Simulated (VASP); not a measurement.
# Pb2Au (Anyuiite) (I4/mcm) in VASP: notebook

Runs on Pb2Au (Anyuiite). Level: r2SCAN. Tasks: single point.

Everything below comes from runs of VASP 6.6.1. Logs are shortened: lines on timing, memory, paths and dates and some standing lists are left out, and cuts for length are marked.

## (1) The cell of the first run

The structure is tetragonal, space group I4/mcm (No. 140). The conventional cell has a = 7.310 Å, b = 7.310 Å, c = 5.644 Å, α = 90.00°, β = 90.00°, γ = 90.00°. Within 4.0 Å of Pb (site symmetry m2m) lie 4 Au at 3.07 Å and 11 Pb at 3.30 to 3.85 Å. Within 3.7 Å of Au (site symmetry 422) lie 2 Au at 2.82 Å and 8 Pb at 3.07 Å.

## (2) Single point, r2SCAN

File POSCAR:

```
Pb2Au
1.0
   -3.6550000000      3.6550000000      2.8220000000
    3.6550000000     -3.6550000000      2.8220000000
    3.6550000000      3.6550000000     -2.8220000000
Pb Au
4 2
Direct
    0.6670000000      0.1670000000      0.8340000000
    0.1670000000      0.3330000000      0.5000000000
    0.3330000000      0.8330000000      0.1660000000
    0.8330000000      0.6670000000      0.5000000000
    0.2500000000      0.2500000000      0.0000000000
    0.7500000000      0.7500000000      0.0000000000
```

File INCAR.step1:

```
  ALGO = Normal
  EDIFF = 1E-4
  ENCUT = 520
  GGA = PE
  ISMEAR = -1
  LASPH = T
  LCHARG = F
  LREAL = F
  LWAVE = T
  NBANDS = 48
  NELM = 60
  PREC = Accurate
  SIGMA = 0.15
```

File INCAR.step2:

```
  ALGO = Normal
  EDIFF = 1E-6
  ENCUT = 520
  ISIF = 2
  ISMEAR = -1
  ISTART = 1
  LASPH = T
  LCHARG = T
  LELF = T
  LMIXTAU = T
  LREAL = F
  LVHAR = T
  LWAVE = F
  METAGGA = R2SCAN
  NBANDS = 48
  NELM = 60
  PREC = Accurate
  SIGMA = 0.15
```

File KPOINTS:

```
k-points
0
Gamma
  2 2 2
```

Potentials or basis: VASP PAW PBE potentials, release 64 (Pb_d, Au).

The run is started by

```bash
$ cat potpaw_PBE.64/Pb_d/POTCAR potpaw_PBE.64/Au/POTCAR > POTCAR
$ cp INCAR.step1 INCAR
$ mpirun -np 1 vasp_std > vasp.out
$ cp INCAR.step2 INCAR
$ mpirun -np 1 vasp_std > vasp.out
```

OUTCAR:

```text
EDIFF = 1E-6
   ENCUT = 520
   ISIF = 2
   ISMEAR = -1
   ISTART = 1
   LASPH = T
   LREAL = F
   METAGGA = R2SCAN
   NELM = 60
   PREC = Accurate

 ion  position               nearest neighbor table
   1  0.667  0.167  0.834-   5 3.07   6 3.07   5 3.07   6 3.07   3 3.30   3 3.30   3 3.45   4 3.73
                             2 3.73   2 3.73   4 3.73   2 3.85   4 3.85   4 3.85   2 3.85
   2  0.167  0.333  0.500-   6 3.07   5 3.07   5 3.07   6 3.07   4 3.30   4 3.30   4 3.45   3 3.73
                             1 3.73   1 3.73   3 3.73   1 3.85   3 3.85   3 3.85   1 3.85
   3  0.333  0.833  0.166-   5 3.07   6 3.07   5 3.07   6 3.07   1 3.30   1 3.30   1 3.45   2 3.73
                             4 3.73   4 3.73   2 3.73   4 3.85   2 3.85   4 3.85   2 3.85
   4  0.833  0.667  0.500-   5 3.07   6 3.07   6 3.07   5 3.07   2 3.30   2 3.30   2 3.45   1 3.73
                             1 3.73   3 3.73   3 3.73   1 3.85   3 3.85   1 3.85   3 3.85
   5  0.250  0.250  0.000-   6 2.82   6 2.82   1 3.07   2 3.07   3 3.07   4 3.07   2 3.07   4 3.07
                             1 3.07   3 3.07
   6  0.750  0.750  0.000-   5 2.82   5 2.82   1 3.07   3 3.07   4 3.07   3 3.07   4 3.07   1 3.07
                             2 3.07   2 3.07

  LATTYP: Found a body centered tetragonal cell.
 ALAT       =     7.3100000000
 C/A-ratio  =     0.7720930233

  Lattice vectors:

 A1 = (  -3.6550000000,   3.6550000000,   2.8220000000)
 A2 = (   3.6550000000,  -3.6550000000,   2.8220000000)
 A3 = (   3.6550000000,   3.6550000000,  -2.8220000000)

Analysis of symmetry for initial positions (statically):
=====================================================================
 Subroutine PRICEL returns:
 Original cell was already a primitive cell.

 Routine SETGRP: Setting up the symmetry group for a
 body centered tetragonal supercell.

 Subroutine GETGRP returns: Found 16 space group operations
 (whereof  8 operations were pure point group operations)
 out of a pool of 16 trial point group operations.

The static configuration has the point symmetry C_4h.
 The point group associated with its full space group is D_4h.

Analysis of symmetry for dynamics (positions and initial velocities):
=====================================================================
 Subroutine PRICEL returns:
 Original cell was already a primitive cell.

 Routine SETGRP: Setting up the symmetry group for a
 body centered tetragonal supercell.

 Subroutine GETGRP returns: Found 16 space group operations
 (whereof  8 operations were pure point group operations)
 out of a pool of 16 trial point group operations.

[... 92 lines left out ...]
   IBRION =     -1    ionic relax: 0-MD 1-quasi-New 2-CG
   NFREE  =      0    steps in history (QN), initial steepest desc. (CG)
   ISIF   =      2    stress and relaxation
   ISYM   =      2    0-nonsym 1-usesym 2-fastsym
   POTIM  = 0.5000    time-step for ionic-motion
   TEBEG  =    0.0;   TEEND  =   0.0 temperature during run
   PSTRESS=    0.0 pullay stress
   NELECT =      78.0000    total number of electrons
   NUPDOWN=      -1.0000    fix difference up-down
   EMIN   =  10.00;   EMAX   =-10.00  energy-range for DOS
   EFERMI =   0.00;   METHOD = LEGACY
   ISMEAR =    -1;   SIGMA  =   0.15  broadening in eV -4-tet -1-fermi 0-gaus
   EFERMI_NEDOS =   21; number of points for ismear=-14 and -15
   IALGO  =     38    algorithm
   IMIX   =      4    mixing-type and parameters
     AMIX     =   0.40;   BMIX     =  1.00
     AMIX_MAG =   1.60;   BMIX_MAG =  1.00
  volume/ion in A,a.u.               =      25.13       169.60
  Fermi-wavevector in a.u.,A,eV,Ry     =   1.314142  2.483369 23.496858  1.726970
  Thomas-Fermi vector in A             =   2.444416
   LORBIT       =      0    0 simple, 1 ext, 2 COOP (PROOUT), +10 PAW based schemes
   METAGGA = R2SCAN    functional components
   LHFCALC =     F    Hartree Fock is set to
   AEXX    =    0.0000 exact exchange contribution
   IVDW    =     0    specifies the selected vdW correction
   LEPSILON=     F    determine dielectric tensor
   LRPA    =     F    only Hartree local field effects (RPA)
 non-spin polarized calculation
  energy-cutoff  :      520.00
  volume of cell :      150.80
 maximum number of plane-waves:      4084
 NGX is ok and might be reduce to    48
   NGX = 21   NGY = 21   NGZ = 21

 number of electron      78.0000000 magnetization

 Free energy of the ion-electron system (eV)
  ---------------------------------------------------
  ext. energy  EPLUGINS =         0.00000000
  ---------------------------------------------------
  free energy    TOTEN  =      -327.35494048 eV

  energy without entropy =     -327.17586504  energy(sigma->0) =     -327.26540276

 E-fermi :   8.2468     XC(G=0): -11.6701

 val. band max:        7.4605265405   @ k =   0.5000   0.5000   0.0000
 cond. band min:       8.4166872157   @ k =   0.5000   0.0000   0.0000
 fundamental gap:      0.9561606753
 Fermi energy:         8.2467780561

 k-point     1 :       0.0000    0.0000    0.0000
  band No.  band energies     occupation
      1      -9.7615      2.00000
      2      -9.6979      2.00000
      3      -9.6979      2.00000
      4      -9.6974      2.00000
      5      -9.6696      2.00000
      6      -9.6696      2.00000
[... 193 lines left out ...]
     47      13.0535      0.00000
     48      14.0136      0.00000

------------------------ aborting loop because EDIFF is reached ----------------------------------------

  FORCE on cell =-STRESS in cart. coord.  units (eV):
  Direction    XX          YY          ZZ          XY          YZ          ZX
  --------------------------------------------------------------------------------------
  -------------------------------------------------------------------------------------
  Total        2.9386409      2.9386409      2.2706582      0.0000000     -0.0000000     -0.0000000
  in kB       31.2223316     31.2223316     24.1251817      0.0000000     -0.0000000     -0.0000000
  external PRESSURE =      28.8566150 kB  Pullay stress =       0.0000000 kB

 VOLUME and BASIS-vectors are now :
 -----------------------------------------------------------------------------
  energy-cutoff  :      520.00
  volume of cell :      150.80
      direct lattice vectors                 reciprocal lattice vectors
    -3.655000000  3.655000000  2.822000000     0.000000000  0.136798906  0.177179305
     3.655000000 -3.655000000  2.822000000     0.136798906  0.000000000  0.177179305
     3.655000000  3.655000000 -2.822000000     0.136798906  0.136798906  0.000000000

 POSITION                                       TOTAL-FORCE (eV/Angst)
 -----------------------------------------------------------------------------------
      1.22077      4.87577      0.00000         0.122149      0.122149     -0.000000
      2.43423      1.22077      0.00000        -0.122149      0.122149      0.000000
      2.43423     -1.22077      2.82200        -0.122149     -0.122149      0.000000
      1.22077      2.43423      2.82200         0.122149     -0.122149      0.000000
      0.00000      0.00000      1.41100         0.000000      0.000000      0.000000
      0.00000      0.00000      4.23300        -0.000000      0.000000      0.000000
 -----------------------------------------------------------------------------------
    total drift:                               -0.000000     -0.000000      0.000000

  FREE ENERGIE OF THE ION-ELECTRON SYSTEM (eV)
  ---------------------------------------------------
  free  energy   TOTEN  =      -327.3549404830 eV

  energy  without entropy=     -327.1758650362  energy(sigma->0) =     -327.26540276
```

OUTCAR.step1:

```text
EDIFF = 1E-4
   ENCUT = 520
   GGA = PE
   ISMEAR = -1
   LASPH = T
[... 425 lines left out ...]
      2.43423     -1.22077      2.82200        -0.045087     -0.045087      0.000000
      1.22077      2.43423      2.82200         0.045087     -0.045087      0.000000
      0.00000      0.00000      1.41100         0.000000      0.000000      0.000000
      0.00000      0.00000      4.23300         0.000000      0.000000      0.000000
 -----------------------------------------------------------------------------------
    total drift:                               -0.000000     -0.000000      0.000000

  FREE ENERGIE OF THE ION-ELECTRON SYSTEM (eV)
  ---------------------------------------------------
  free  energy   TOTEN  =       -21.6358493820 eV

  energy  without entropy=      -21.4527456738  energy(sigma->0) =      -21.54429753
```

Wall time 3.1 min (1 thread of Intel Xeon 6975P-C (Granite Rapids), shared host); peak memory 0.35 GiB.

What came out:

| Property | Result |
| --- | --- |
| Free energy | -327.3549 eV |
| Pressure | 2.9 GPa |
| Largest force | 0.173 eV/Å |
| Band gap on the k mesh | zero (band 39 reaches 9.72 eV, above the bottom of band 40 at 6.48 eV) |

Forces in eV/Å, atoms in the order of the input:
```
Pb   0.122  0.122  0.000
Pb  -0.122  0.122  0.000
Pb  -0.122 -0.122  0.000
Pb   0.122 -0.122  0.000
Au   0.000  0.000  0.000
Au   0.000  0.000  0.000
```

Levels at points of the mesh, in eV from the Fermi level:
| k point | band 36 | band 37 | band 38 | band 39 | band 40 | band 41 | band 42 | band 43 |
| --- | --- | --- | --- | --- | --- | --- | --- | --- |
| (0.00, 0.00, 0.00) | -2.13 | -2.13 | -1.82 | -1.82 | -1.77 | -1.25 | 0.40 | 1.32 |
| (0.50, 0.00, 0.00) | -3.72 | -1.56 | -1.56 | 0.17 | 0.17 | 1.87 | 1.87 | 3.36 |
| (0.50, 0.50, 0.00) | -2.56 | -2.30 | -2.00 | -1.04 | -0.79 | 1.42 | 2.73 | 3.24 |
| (0.50, 0.50, 0.50) | -1.73 | -1.26 | 1.16 | 1.47 | 1.48 | 1.48 | 2.49 | 2.49 |

Caveat: the k points lie up to 0.70 Å⁻¹ apart; the PAW data sets were made with another functional, which shifts forces and pressure a little; spin-orbit coupling is left out, which moves the levels of the heavy elements.

(Part 1 of 2 ends here.)
